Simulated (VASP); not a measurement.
# LiCe3 under changes of volume

One of the cells (27.120 Å³/atom); the others are scaled copies at fixed shape and fractional positions:

```xyz
4
Lattice="4.7692 0.0000 0.0000 0.0000 4.7692 0.0000 0.0000 0.0000 4.7692" Properties=species:S:1:pos:R:3 pbc="T T T"
Ce    2.3846    0.0000    2.3846
Ce    0.0000    2.3846    2.3846
Ce    2.3846    2.3846    0.0000
Li    0.0000    0.0000    0.0000
```

The cell comes from a database or a generator and needn't be the stable form of this composition.

```yaml
Program: VASP 6.6.1
Functional: PBE
Potentials_or_basis: VASP PAW PBE potentials, release 64 (Ce, Li_sv)
Cutoff: 520 eV
k_mesh: 6 × 6 × 6
Occupations: fermi-dirac, width 0.05 eV
Spin: collinear spin, ferromagnetic start
Starting_moments: "[1.0, 1.0, 1.0, 0.0] μB"
```

| volume (Å³/atom) | energy over the lowest point (meV/atom) | moment (μB per cell) |
| --- | --- | --- |
| 24.993 | 6.21 | 1.95 |
| 25.525 | 2.33 | 2.15 |
| 26.056 | ? | ? |
| 27.120 | 0.00 | 2.77 |
| 27.652 | 1.77 | 2.98 |
| 28.184 | 4.63 | 3.18 |

**Question.** What does the run at 26.056 Å³/atom give?

**Answer.** Energy over the lowest point 0.10 meV/atom; moment 2.35 μB per cell.

Worked out: A Birch-Murnaghan fit of order 3 (a polynomial in V^(-2/3)) to the other rows has its minimum at 26.60 Å³/atom with B0 = V·E''(V) = 19.9 GPa and B' = 4.6. It gives 0.12 meV/atom at 26.056 Å³/atom, against the run's 0.10. A straight line through the other rows of the moment, of slope 0.387 μB per Å³/atom, gives 2.36 μB, against the run's 2.35.

Energies are extrapolated to zero smearing.

Caveats: the cutoff is under 1.25 times the usual one of these potentials, so pressure, stress and relaxed cells hold a basis-set (Pulay) error; the magnetic or orbital state may not be the lowest; without U or exact exchange the f levels are misplaced, which can close gaps and shift moments and volumes.

Time and hardware: 6 timed runs behind this (PBE equation of state; inputs of 4 atoms) took 3.4 to 5.6 min of wall time each (median 4 min), on one MPI rank of Intel Xeon Platinum 8488C (Sapphire Rapids). Launch command: `mpirun -np 1 vasp_std > vasp.out`. The hosts were shared, so the times are rough.
